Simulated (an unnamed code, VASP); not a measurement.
**PdPtAu: VASP beside the unnamed code**

Contents of INCAR:

```
SYSTEM = PdPtAu
  PREC = Accurate
  ENCUT = 520
  EDIFF = 1E-6
  ISMEAR = -1
  SIGMA = 0.05
  LREAL = .FALSE.
  LASPH = .TRUE.
  NELM = 100
  ALGO = Normal
  ISIF = 2
  LWAVE = .FALSE.
  LCHARG = .FALSE.
  NBANDS = 22
```

The input KPOINTS:

```
Automatic mesh
0
G
  4 4 2
  0 0 0
```

The input POSCAR:

```
PdPtAu
1.0
    2.8495180000      0.0000000000      0.0000000000
   -1.4247590000      2.4677550000      0.0000000000
    0.0000000000      0.0000000000      6.9863810000
Pd Pt Au
1 1 1
Direct
    0.0000000000      0.0000000000      0.3379550000
    0.6666670000      0.3333330000      0.6590910000
    0.3333330000      0.6666670000      0.0029540000
```

Input for the unnamed code:

```yaml
crystal:
  lattice:
    - [2.849518, 0.0, 0.0]
    - [-1.424759, 2.467755, 0.0]
    - [0.0, 0.0, 6.986381]
  atoms:
    - { symbol: Pd, position: [0.0, 0.0, 0.337955] }
    - { symbol: Pt, position: [0.666667, 0.333333, 0.659091] }
    - { symbol: Au, position: [0.333333, 0.666667, 0.002954] }
kpoints:
  mp_grid:
    grid: [4, 4, 2]
hamiltonian:
  xc: lda
scf:
  occupations:
    method: fermi_dirac
    width: 0.05
  lower_state_search: "off"
  initial_density:
    chi_scale: 0.1
basis:
  ecutwfc: 470
output:
  forces: true
  stress: true
  eigenvalues: true
```

The cell comes from a database or a generator and needn't be the stable form of this composition.

Alike in both runs: task single point; functional LDA; k mesh 4 × 4 × 2; occupations fermi-dirac, width 0.05 eV; no spin polarisation.

|  | VASP | unnamed code |
| --- | --- | --- |
| version | VASP 6.6.1 | unnamed code |
| potentials or method | VASP PAW LDA potentials, release 64 (Pd, Pt, Au) | plane waves, PAW |
| plane-wave cutoff (eV) | 520 | 470 |
| valence electrons in the cell | 31 | 55 |

The unnamed code gave:

```
gap on the k mesh at the Fermi level (eV)       : none
pressure (GPa)                                  : -15.2
largest component of the traceless stress (GPa) : 4.92
rms of the force components (eV/Å)              : 0.137
```

Which values does VASP return?

gap on the k mesh at the Fermi level (eV): none; pressure (GPa): -14.6; largest component of the traceless stress (GPa): 4.70; rms of the force components (eV/Å): 0.135.

Atom by atom the forces differ by 0.002 eV/Å (rms over components). A gap of «none» marks a metal or a gap that the smearing closes. The two sets of potentials don't hold the same shells in valence. The unnamed code warned: «structure_snapped_to_symmetry».

Caveats: the k mesh is coarse (spacing up to 0.64 Å⁻¹), so the values aren't converged. Spin-orbit coupling is left out, which matters for the levels of Au, Pt.
